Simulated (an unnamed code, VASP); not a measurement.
## LiCuAuO2 in VASP and in the unnamed code

```
Au Cu O Li
1.0
     2.89079   -1.68837    0.00000
     2.89079    1.68837    0.00000
    -2.07775    0.00000    7.43050
Au Cu O Li
1 1 2 1
Direct
  0.98375 0.98375 0.94830
  0.53811 0.53811 0.63867
  0.87808 0.87808 0.65117
  0.08049 0.08049 0.22148
  0.42581 0.42581 0.24872
```

Change from the starting cell: volume scaled by 1.06.

Alike in both runs: task single point; functional PBE; k mesh 9 × 9 × 4; occupations fermi-dirac, width 0.05 eV; no spin polarisation.

|  | VASP | unnamed code |
| --- | --- | --- |
| version | VASP 6.6.1 | unnamed code |
| potentials or method | VASP PAW PBE potentials, release 64 (Au, Cu, O, Li_sv) | unnamed-code PAW |
| plane-wave cutoff (eV) | 520 | 420 |
| valence electrons in the cell | 37 | 53 |

The unnamed code gave:

```
gap on the k mesh at the Fermi level (eV) : none
rms of the force components (eV/Å)        : 0.260
```

Question: Estimate VASP's values.

Answer: gap on the k mesh at the Fermi level (eV): none; rms of the force components (eV/Å): 0.248.

Atom by atom the forces differ by 0.021 eV/Å (rms over components). A gap of «none» marks a metal or a gap that the smearing closes. The functional is the same, so the differences come from potentials, cutoffs and numerics. The two sets of potentials don't hold the same shells in valence.

Caveats: an odd number of electrons without spin polarisation forces a metal; a magnetic or distorted state may lie lower; the run has no spin polarisation; semilocal functionals often make such compounds metallic where correlation or magnetic order opens a gap, which also shifts bond lengths. Spin-orbit coupling is left out, which matters for the levels of Au.

Time and hardware:

- unnamed code: 10 s of wall time on 2 threads of an Arm Neoverse V1, started by `dft run input.yaml --threads 2 --pin off --max-ram 5120MiB --backend cpu --events-out ev --progress --plain --runs-dir out`.

Each time is that of a single run on a host shared with other jobs, which can slow it. A run may also have computed things that aren't shown. The unnamed code was a development build. These times show the scale of the cost.
